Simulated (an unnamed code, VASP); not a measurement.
**C212N3 in two plane-wave programs**

Aim: how closely do two programs agree when they are given the same cell, functional and k mesh? Of the first pair: The structure shown is the start of the unnamed-code relaxation below; VASP solves that cell, so the two are compared at the walk's first step.

Method: plane waves, with VASP 6.6.1 beside it; PBE, in the unnamed code.

### 1. The starting structure

The cell holds 215 atoms: 212 C and 3 N. Its edges and angles: a = 10.715 Å, b = 10.715 Å, c = 10.715 Å, α = 90.0°, β = 90.0°, γ = 90.0°. It derives from C (C (Fd-3m)). Nearest the centre at fractional (0.479, 0.479, 0.479): N213 at 1.47 Å, N214 at 1.48 Å, N215 at 1.48 Å, C108 at 1.92 Å, C105 at 2.21 Å, C107 at 2.22 Å, C106 at 2.24 Å, C110 at 2.54 Å.

### 2. The unnamed code: relaxation, PBE

The unnamed code runs on its default PAW (the set named soft_2) files.

The two programs are compared at the cell with which this relaxation starts, whose forces are those of its first step.

input.yaml reads:

```yaml
relax:
  f_tol: 0.02
  max_steps: 80
  random_displacement: { amplitude: 0.02, seed: 314 }
crystal:
  lattice:
    - [10.71474525, 0.0, 0.0]
    - [0.0, 10.71474525, 0.0]
    - [0.0, 0.0, 10.71474525]
  atoms:
    - { symbol: C, position: [0.0, 0.0, 0.166666667] }
    - { symbol: C, position: [0.0, 0.166666667, 0.0] }
    - { symbol: C, position: [0.166666667, 0.0, 0.0] }
    - { symbol: C, position: [0.166666667, 0.166666667, 0.166666667] }
    - { symbol: C, position: [0.083333333, 0.083333333, 0.25] }
    - { symbol: C, position: [0.083333333, 0.25, 0.083333333] }
    - { symbol: C, position: [0.25, 0.083333333, 0.083333333] }
    - { symbol: C, position: [0.25, 0.25, 0.25] }
    - { symbol: C, position: [0.0, 0.0, 0.5] }
    - { symbol: C, position: [0.0, 0.166666667, 0.333333333] }
    - { symbol: C, position: [0.166666667, 0.0, 0.333333333] }
    - { symbol: C, position: [0.166666667, 0.166666667, 0.5] }
    - { symbol: C, position: [0.083333333, 0.083333333, 0.583333333] }
    - { symbol: C, position: [0.083333333, 0.25, 0.416666667] }
    - { symbol: C, position: [0.25, 0.083333333, 0.416666667] }
    - { symbol: C, position: [0.25, 0.25, 0.583333333] }
    - { symbol: C, position: [0.0, 0.0, 0.833333333] }
    - { symbol: C, position: [0.0, 0.166666667, 0.666666667] }
    - { symbol: C, position: [0.166666667, 0.0, 0.666666667] }
    - { symbol: C, position: [0.166666667, 0.166666667, 0.833333333] }
    - { symbol: C, position: [0.083333333, 0.083333333, 0.916666667] }
    - { symbol: C, position: [0.083333333, 0.25, 0.75] }
    - { symbol: C, position: [0.25, 0.083333333, 0.75] }
    - { symbol: C, position: [0.25, 0.25, 0.916666667] }
    - { symbol: C, position: [0.0, 0.333333333, 0.166666667] }
    - { symbol: C, position: [0.0, 0.5, 0.0] }
    - { symbol: C, position: [0.166666667, 0.333333333, 0.0] }
    - { symbol: C, position: [0.166666667, 0.5, 0.166666667] }
    - { symbol: C, position: [0.083333333, 0.416666667, 0.25] }
    - { symbol: C, position: [0.083333333, 0.583333333, 0.083333333] }
[... 77 lines left out ...]
    - { symbol: "N", position: [0.416666667, 0.416666667, 0.583333333] }
    - { symbol: "N", position: [0.416666667, 0.583333333, 0.416666667] }
    - { symbol: "N", position: [0.583333333, 0.416666667, 0.416666667] }
[... 97 lines left out ...]
    - { symbol: C, position: [0.666666667, 0.666666667, 0.833333333] }
    - { symbol: C, position: [0.666666667, 0.833333333, 0.666666667] }
    - { symbol: C, position: [0.833333333, 0.666666667, 0.666666667] }
    - { symbol: C, position: [0.833333333, 0.833333333, 0.833333333] }
    - { symbol: C, position: [0.75, 0.75, 0.916666667] }
    - { symbol: C, position: [0.75, 0.916666667, 0.75] }
    - { symbol: C, position: [0.916666667, 0.75, 0.75] }
    - { symbol: C, position: [0.916666667, 0.916666667, 0.916666667] }
basis:
  ecutwfc: 420
  xc_grid: 2
hamiltonian:
  xc: pbe
kpoints:
  mp_grid: { grid: [1, 1, 1] }
magnetization:
  spin_polarized: true
  initial_magnetization: 1
  spin_locking: { lock_magnetization: hard }
scf:
  occupations: { method: fermi_dirac, width: 0.01 }
  max_iter: 120
output:
  forces: true
checkpoint:
  write: "../relax.run"
  compress: false
  write_wavefunctions: true
  write_every: 100000
```

Launch:

```console
> dft run input.yaml --threads 32 --pin off --max-ram 84787MiB --backend cuda --events-out ev --progress --plain --runs-dir out --max-vram 78GiB
```

Numbers of over 12 decimals in the logs are rounded to 6 here.

Log:

```text
Engine: dft, aarch64-unknown-linux-gnu
Pseudopotentials: kind: paw
Pseudopotential: C, paw, valence charge 4, recommended cutoff 420 eV (normal), C.paw
Pseudopotential: N, paw, valence charge 5, recommended cutoff 420 eV (normal), N.paw
Functional definition: PBE
  parameter kappa = 0.804
  parameter beta = 0.066725
  exchange = pbe_x(kappa = kappa, mu = beta*pi^2/3)
  correlation = pbe_c(beta = beta)
[...]
Crystal: 215 atoms, lattice volume = 1230.115 Å³
Basis set: ecut = 420 eV, 23871 PW (Γ), exchange–correlation on 144×144×144 points (8 copies of the dense FFT grid, shifted against one another)
Bands: 647, of which v1, the nominal top of the filled ones, is band 432 counted from 1 (431 counted from 0)
Symmetry: 1 space group operations
k-points: 1
Non-local potential: C, projectors of the file, l = 0: 2, l = 1: 2, l = 2: 1
Non-local potential: N, projectors of the file, l = 0: 2, l = 1: 2, l = 2: 1
PAW form: soft (Blöchl's): semilocal exchange-correlation on the pseudo side does not see the compensation charge
PAW one-centre angular grid: C, 110 points (default); XC on 64 Gauss nodes
PAW one-centre angular grid: N, 110 points (default); XC on 64 Gauss nodes
Initial density: superposition of atomic densities (chi_scale 0.1, normalization cell, long waves kept (reshape's long-wave potential 0.49 eV rms))
Starting moments: Σ|m| = 1 μB on 215 of 215 sites
Initial wavefunctions: pseudopotential atomic-orbital guess
[...]
Functional: x = pbe(κ = 0.804, μ = 0.219515), c = pbe(β = 0.066725)
SCF iter   1: F=—  HF=-54370.844637 eV  |Δ(HF+E_count)|=         —  Δρ=7.03e-2 (↑7.03e-2 ↓7.03e-2)  dr2=1.84e2  dr2_m=2.95e-1  M=1.000 μB ∫|m|=1.004 μB  Hψ=5242
preconditioner: auto → Resta (q_TF=auto, 2.572 Å⁻¹)  ε∞=4.3  [insulator: Δε(μ)=0.667 eV  Ē_g=17.002 eV  σ=0.010 eV  W_gap=1.00  n_scr=364 (ndim 8)  ℏωp=31.1 eV  f_vac=0.000  D(μ)=0.00/eV (n_scr^D=0)  ε∞_Penn≈4.3]
spin=Collinear: Resta preconditioning applied to the charge; magnetization (m = ρ↑ − ρ↓) channel mixes plain (no charge-response kernel on spin).
SCF iter   2: F=—  HF=-54343.663958 eV  |Δ(HF+E_count)|=    2.72e1  Δρ=5.13e-2 (↑5.13e-2 ↓5.12e-2)  dr2=9.67e1  dr2_m=1.93e-1  M=1.000 μB ∫|m|=1.016 μB  Hψ=2366
[...]
SCF iter   8: F=-54313.787616 eV  HF=-54313.787616 eV  |Δ(HF+E_count)|=   3.35e-5  Δρ=6.97e-6 (↑6.97e-6 ↓6.75e-6)  dr2=1.56e-6  dr2_m=1.56e-8  M=1.000 μB ∫|m|=1.125 μB  Hψ=3028
SCF 1 converged in 8 iterations: F = -54313.787616 eV  dr2 = 1.56e-6
  greatest PAW one-centre occupation: 0.790 electrons in one spin orbital (limit 2), on the N atom at site 108 (counted from 0), in its partial waves of l = 0
relax step   1: F+E_penalty+E_count = -54313.78761610 eV  Δ(F+E_penalty+E_count) = +0.000e0 eV  max|allowed force component| = 2.078e0 eV/Å  Δτ_max = 0.0000 Å  (8 SCF iters, dr2 threshold 1.00e-5 eV, accepted)
[...]
relax step   2: F+E_penalty+E_count = -54315.94624473 eV  Δ(F+E_penalty+E_count) = -2.159e0 eV  max|allowed force component| = 9.223e-1 eV/Å  Δτ_max = 0.1215 Å  (6 SCF iters, dr2 threshold 1.00e-4 eV, accepted)
[...]
relax step   3: F+E_penalty+E_count = -54316.51512902 eV  Δ(F+E_penalty+E_count) = -5.689e-1 eV  max|allowed force component| = 3.738e-1 eV/Å  Δτ_max = 0.0459 Å  (5 SCF iters, dr2 threshold 5.32e-5 eV, accepted)
[...]
relax step   4: F+E_penalty+E_count = -54316.53903147 eV  Δ(F+E_penalty+E_count) = -2.390e-2 eV  max|allowed force component| = 8.263e-2 eV/Å  Δτ_max = 0.0136 Å  (4 SCF iters, dr2 threshold 2.30e-5 eV, accepted)
[...]
relax step   5: F+E_penalty+E_count = -54316.53974572 eV  Δ(F+E_penalty+E_count) = -7.143e-4 eV  max|allowed force component| = 1.530e-2 eV/Å  Δτ_max = 0.0036 Å  (5 SCF iters, dr2 threshold 4.27e-7 eV, accepted)
[...]
relax step   6: F+E_penalty+E_count = -54316.53974573 eV  Δ(F+E_penalty+E_count) = -5.442e-9 eV  max|allowed force component| = 1.531e-2 eV/Å  Δτ_max = 0.0000 Å  (2 SCF iters, accepted)
[...]
NSCF: frozen V_eff on 1 k-points
the band table was solved once a step of the walk had ended and its energy, with any forces and stress, was formed, with the checks that follow a solve (6603 applications of the Hamiltonian). They found nothing against the state; the energy, forces and stress were not computed again (output.eigenvalues in the input reference)
SCF converged after 2 iterations
Magnetization: 1.0000 μB (432.0000 up, 431.0000 down)
Absolute magnetization: 1.1459 μB (∫|ρ↑−ρ↓|, with the PAW one-centre terms)
Spin contamination: 0.0033 ħ² per cell (⟨S²⟩ above its minimum at these occupations)
Per-site moments (μB) at R_I (Å): [(2.4238742261687573e-5, 0.637809), (2.424286739715967e-5, 0.637815), (2.4238366963466108e-5, 0.637811), (0.00010914, 0.637915), (5.752996640149428e-5, 0.637014), (5.7519544398865854e-5, 0.637016), (5.751865806263799e-5, 0.637018), (0.000109213, 0.636426), (0.000819761, 0.
Free energy (F): -54316.539746 eV
Harris-Foulkes:  -54316.539746 eV  (|F-HF|=5.12e-9)
Internal energy: -54316.539746 eV  (E = F + TS)
E sigma→0 (E₀):  -54316.539746 eV
Fermi energy:    14.835672 (↑ 15.690954, ↓ 14.494473) eV
--- Per-component energies (eV) ---
  E_band       = 3615.254234
  E_kinetic    = 19927.029608
  E_local      = -13665.805081  (includes V_loc(G=0)·N_el)
  E_nonlocal   = 5779.440905
  E_hartree    = 3037.940910
  E_xc         = -10495.320603
  E_vxc        = -13034.027276  (∫ρ·V_xc dr)
  E_paw        = -21414.766286  (= ΣΔE_a)
  E_vpaw       = -1467.267581  (= ΣTr[D̂ρ^β])
  E_aug_tail   = 0.002225  (compensation charges beyond the density's cutoff)
  E_ewald      = -37485.061423
  E_smearing   = -0.000000  (= −TS)
  E_closure    = -0.000000  (closes the sum)
  Σ components = -54316.539746   (vs F -54316.539746, Δ=0.00e0)
--- Forces (eV/Å), atoms counted from 1 ---
  atom   1  C     -0.00014811    -0.00025019    -0.00017260
  atom   2  C     -0.00028299    -0.00062099    -0.00035582
  atom   3  C     -0.00029850    -0.00016581    -0.00022151
  atom   4  C     -0.00047815    -0.00012322    -0.00022993
  atom   5  C      0.00020064     0.00038938     0.00038696
  atom   6  C      0.00022844     0.00027548     0.00046290
  [... 209 more lines of this table ...]
  max |Σ_I F_I| component: 4.73e-5 eV/Å
--- Band table (eV) ---
  k-point 0 ↑: bands = ["-8.3678", "-7.5434", "-7.4609", "-7.4608", "-7.2669", "-7.2668", "-7.2343", "-6.7016", "-6.7015", "-6.5258", "-6.2669", "-6.2669", "-6.2638", "-6.2591", "-6.2591", "-6.2503", 
  k-point 0 ↓: bands = ["-8.3620", "-7.5365", "-7.4564", "-7.4563", "-7.2654", "-7.2654", "-7.2198", "-6.6968", "-6.6967", "-6.5187", "-6.2658", "-6.2658", "-6.2635", "-6.2577", "-6.2576", "-6.2474", 
--- Relaxed structure (6 steps of the walk, 6 accepted, 0 SCFs on fresh bases) ---
  F+E_penalty+E_count = -54316.53974573 eV   max|allowed force component| = 1.531e-2 eV/Å
  atoms:
    - { symbol: C, position: [0.000108089, -8.056117972321064e-5, 0.166596] }
    - { symbol: C, position: [0.000108203, 0.166552, -3.603832986659953e-5] }
    - { symbol: C, position: [0.166740, -8.134507052702351e-5, -3.630607919713216e-5] }
    - { symbol: C, position: [0.167116, 0.166925, 0.166969] }
    - { symbol: C, position: [0.083652, 0.083462, 0.250030] }
    - { symbol: C, position: [0.083652, 0.249986, 0.083507] }
  [... 209 more lines of this table ...]
```

Run time: 7.6 s. Hardware: 1 × NVIDIA GB200 (shared by up to 2 runs) with 32 threads of Arm Neoverse V2, shared host; peak memory 1.9 GiB.

### 3. VASP: single point, PBE, start cell, pair 1

The same cell, functional, mesh and smearing now go to VASP, with its own data sets.

Lines of VASP's logs that name or quote its potential files are left out.

INCAR reads:

```
SYSTEM = C212N3
PREC = Accurate
ENCUT = 520
EDIFF = 1E-06
NELM = 200
ISMEAR = -1
SIGMA = 0.01
LREAL = Auto
ALGO = Normal
GGA = PE
NBANDS = 582
ISPIN = 2
MAGMOM = 0 0 0 0 0 0 0 0 0 0 0 0 0 0 0 0 0 -0 -0 0 0 0 0 0 0 0 0 0 0 0 0 0 -0 -0 0 -0 0 0 0 0 -0 -0 -0 -0 0 0 0 0 -0 0 -0 0 0 0 0 0 -0 -0 -0 -0 0 0 0 0 -0 -0 -0 0 0 0 0 0 0 0 0 0 0 0 0 0 -0 0 -0 -0 0 0 0 0 -0 -0 -0 -0 0 0 0 0 0 -0 -0 -0 0 0 0 0 0 0 0 0.32 -0 -0 -0 -0 0 0 0 0 -0 -0 -0 -0 0 0 0 0 -0 -0 -0 -0 0 0 0 0 -0 -0 -0.01 0 0 0 0.03 0 -0 -0 0 0 0 0 0 0 -0 -0 -0 -0 0 0 0 0 -0 -0 -0 0 0 0 0 0 -0 -0 -0 -0 0 0 0 0 -0 -0 -0 -0 0 0 0 0 -0 -0.01 -0 0 0 0.03 0 0 -0 -0 -0 0 0 0 0 0 -0.01 -0 -0 0 0.03 0 0 0 -0 -0 -0 -0 0 0 0 0 0.02 0.02 0.02
LORBIT = 11
LWAVE = .FALSE.
LCHARG = .FALSE.
ISIF = 2
NUPDOWN = 1
LASPH = .TRUE.
GGA_COMPAT = .FALSE.
```

POSCAR reads:

```
C212N3
1.0
   10.7147452545      0.0000000000      0.0000000000
    0.0000000000     10.7147452545      0.0000000000
    0.0000000000      0.0000000000     10.7147452545
C N
212 3
Direct
    0.0005599760      0.0016799279      0.1671528307
    0.0012132813      0.1652862441      0.9995333533
[... 13 atom lines left out ...]
    0.2514292161      0.2489093242      0.5826550097
[... 15 atom lines left out ...]
    0.2504025935      0.5844282670      0.2485360069
[... 2 atom lines left out ...]
    0.1677128067      0.3318790989      0.3327190629
    0.1665928548      0.5018318096      0.5005251989
[... 2 atom lines left out ...]
    0.2515225454      0.4171821069      0.4176487535
    0.2507759108      0.5828416683      0.5849882429
[... 6 atom lines left out ...]
    0.2489093242      0.4166221309      0.7485012298
[... 15 atom lines left out ...]
    0.2504025935      0.7491545351      0.4183020588
[... 16 atom lines left out ...]
    0.5843349376      0.2488159948      0.2489093242
[... 1 atom line left out ...]
    0.3347723081      0.1655662321      0.3337456855
[... 1 atom line left out ...]
    0.5007118576      0.1656595615      0.4985652830
[... 1 atom line left out ...]
    0.4181154002      0.2495626295      0.4177420829
[... 1 atom line left out ...]
    0.5827483390      0.2510558988      0.5848015843
[... 5 atom lines left out ...]
    0.4151288616      0.2491893122      0.7508344631
[... 5 atom lines left out ...]
    0.5013651629      0.5012718336      0.1664061961
    0.4183953882      0.4164354722      0.2492826415
[... 2 atom lines left out ...]
    0.5839616203      0.5830283270      0.2517092041
    0.3338390148      0.3342123322      0.4983786243
    0.3327190629      0.5002452109      0.3315991109
    0.4991252590      0.3322524162      0.3345856495
    0.5818150457      0.5836816323      0.5822816924
[... 1 atom line left out ...]
    0.3348656375      0.5002452109      0.6655314551
    0.4992185883      0.3329990509      0.6649714791
    0.4986586123      0.4992185883      0.8323109685
[... 1 atom line left out ...]
    0.4171821069      0.5829349977      0.7483145711
    0.5820950337      0.4155955083      0.7509277924
[... 5 atom lines left out ...]
    0.4155955083      0.7488745471      0.2510558988
[... 3 atom lines left out ...]
    0.3332790389      0.6648781498      0.5005251989
[... 1 atom line left out ...]
    0.4982852950      0.6672113830      0.3336523562
    0.5018318096      0.8328709445      0.5001518816
    0.4156888376      0.7509277924      0.5820950337
[... 1 atom line left out ...]
    0.5845215963      0.7507411337      0.4178354122
[... 3 atom lines left out ...]
    0.4982852950      0.6660914311      0.6660914311
[... 18 atom lines left out ...]
    0.7485012298      0.2495626295      0.4176487535
[... 14 atom lines left out ...]
    0.7486878885      0.4155021789      0.2506825815
[... 3 atom lines left out ...]
    0.6648781498      0.3335590268      0.5005251989
    0.6683313350      0.4994052470      0.3338390148
[... 1 atom line left out ...]
    0.8343642138      0.5006185283      0.5014584922
    0.7491545351      0.4150355323      0.5835883030
    0.7503678164      0.5834949737      0.4148488736
[... 3 atom lines left out ...]
    0.6664647484      0.4984719537      0.6656247844
[... 14 atom lines left out ...]
    0.6654381257      0.6658114431      0.5011785042
[... 15 atom lines left out ...]
    0.4156888376      0.4176487535      0.5845215963
    0.4150355323      0.5842416083      0.4169021189
    0.5841482790      0.4161554842      0.4150355323
```

KPOINTS reads:

```
Automatic mesh
0
Gamma
1 1 1
0 0 0
```

Potentials, in the order of the species: C and N (PBE family, release 64).

Launch:

```console
> export OMP_NUM_THREADS=3
> mpirun -np 1 vasp_gam
```

Log:

```text
[banner, memory and clock lines left out]
running    1 mpi-ranks, on    1 nodes
[...]
Offloading initialized ...    1 GPUs detected
[...]
LDA part: xc-table for (Slater+PW92), standard interpolation
 POSCAR, INCAR and KPOINTS ok, starting setup
[...]
entering main loop
       N       E                     dE             d eps       ncg     rms          rms(c)
DAV:   1     0.616394162315E+04    0.61639E+04   -0.52583E+05  2336   0.155E+03
DAV:   2    -0.141103118830E+04   -0.75750E+04   -0.70885E+04  3036   0.354E+02
DAV:   3    -0.199674044875E+04   -0.58571E+03   -0.57928E+03  2936   0.940E+01
DAV:   4    -0.201060992369E+04   -0.13869E+02   -0.13798E+02  2896   0.157E+01
[...]
DAV:  14    -0.194349779607E+04   -0.78052E-04   -0.74029E-05  2792   0.141E-02    0.124E-02
DAV:  15    -0.194349779964E+04   -0.35694E-05   -0.10363E-05  2848   0.499E-03    0.506E-03
DAV:  16    -0.194349779911E+04    0.52108E-06   -0.11843E-06  1928   0.171E-03
   1 F= -.19434978E+04 E0= -.19434978E+04  d E =-.128647E-12  mag=     1.0000
```

Parts of OUTCAR (step 3):

```text
 magnetization (x)
# of ion       s       p       d       tot
------------------------------------------
    1        0.000   0.000   0.000   0.000
    2        0.000   0.000   0.000   0.000
    3        0.000   0.000   0.000   0.000
    4        0.000   0.000   0.000   0.000
    5        0.000   0.000   0.000   0.000
    6        0.000   0.000   0.000   0.000
[...]
213        0.005   0.022   0.000   0.027
  214        0.005   0.021   0.000   0.027
  215        0.005   0.021   0.000   0.026
--------------------------------------------------
tot          0.101   0.547   0.000   0.648
```

The run ends at a pressure of 0.34 GPa, with forces up to 3.2 eV/Å.

### 4. Differences

Known differences besides the potentials themselves: VASP starts from the moments at which the unnamed code ended; the cutoff is 420 eV in the unnamed code and 520 eV in VASP (PREC = Accurate, projectors in real space). Total energies have different zeros and are not compared.

Forces on 10 of the 215 atoms, those with the largest forces and the largest differences (eV/Å; atoms numbered as in POSCAR):

```
atom        unnamed x, y, z           VASP x, y, z
 C31   -0.118, 0.040, 0.670   -0.096, 0.043, 0.707
C100  -0.499, -0.374, 0.160  -0.482, -0.377, 0.204
C105    0.689, 0.178, 1.841    0.694, 0.174, 1.857
C107   1.829, 0.838, -0.343   1.840, 0.858, -0.340
C108    2.053, 1.339, 2.078    2.046, 1.322, 2.070
C111   -1.400, 0.701, 0.663   -1.392, 0.695, 0.684
C130    0.556, 0.657, 0.573    0.577, 0.650, 0.612
N213  -0.767, -1.736, 1.061  -0.779, -1.744, 1.069
N214  -0.929, 1.365, -1.558  -0.917, 1.374, -1.550
N215  1.479, -1.265, -0.533  1.479, -1.280, -0.522
```

The forces differ by 14 meV/Å r.m.s., which is 2.3 % of the r.m.s. force of 0.615 eV/Å (both taken over all components). Moments aren't recorded for both runs of this pair, so they may hold unlike magnetic states.

### 5. The unnamed code: relaxation, PBE

This run makes the geometry at which the two programs are then compared.

The structure compared here is the end of the unnamed-code relaxation.

This is the run of step 2 again, met here at its other cell.

(Continued in part 2 of 2.)

[Lines on the potential files, build, host, timing and source positions are cut from VASP's logs without a mark.]

[Logs are printed without paths, hosts, clocks, repeated set-up lines and the standing remarks that a program may print on its own settings, such as how far it seeks lower states.]

[Hosts, paths, dates, database ids (printed as entryN), source tags and the programs' standing remarks are cut or masked in the printed files.]

[VASP runs that did not converge can be left out without a line of their own.]
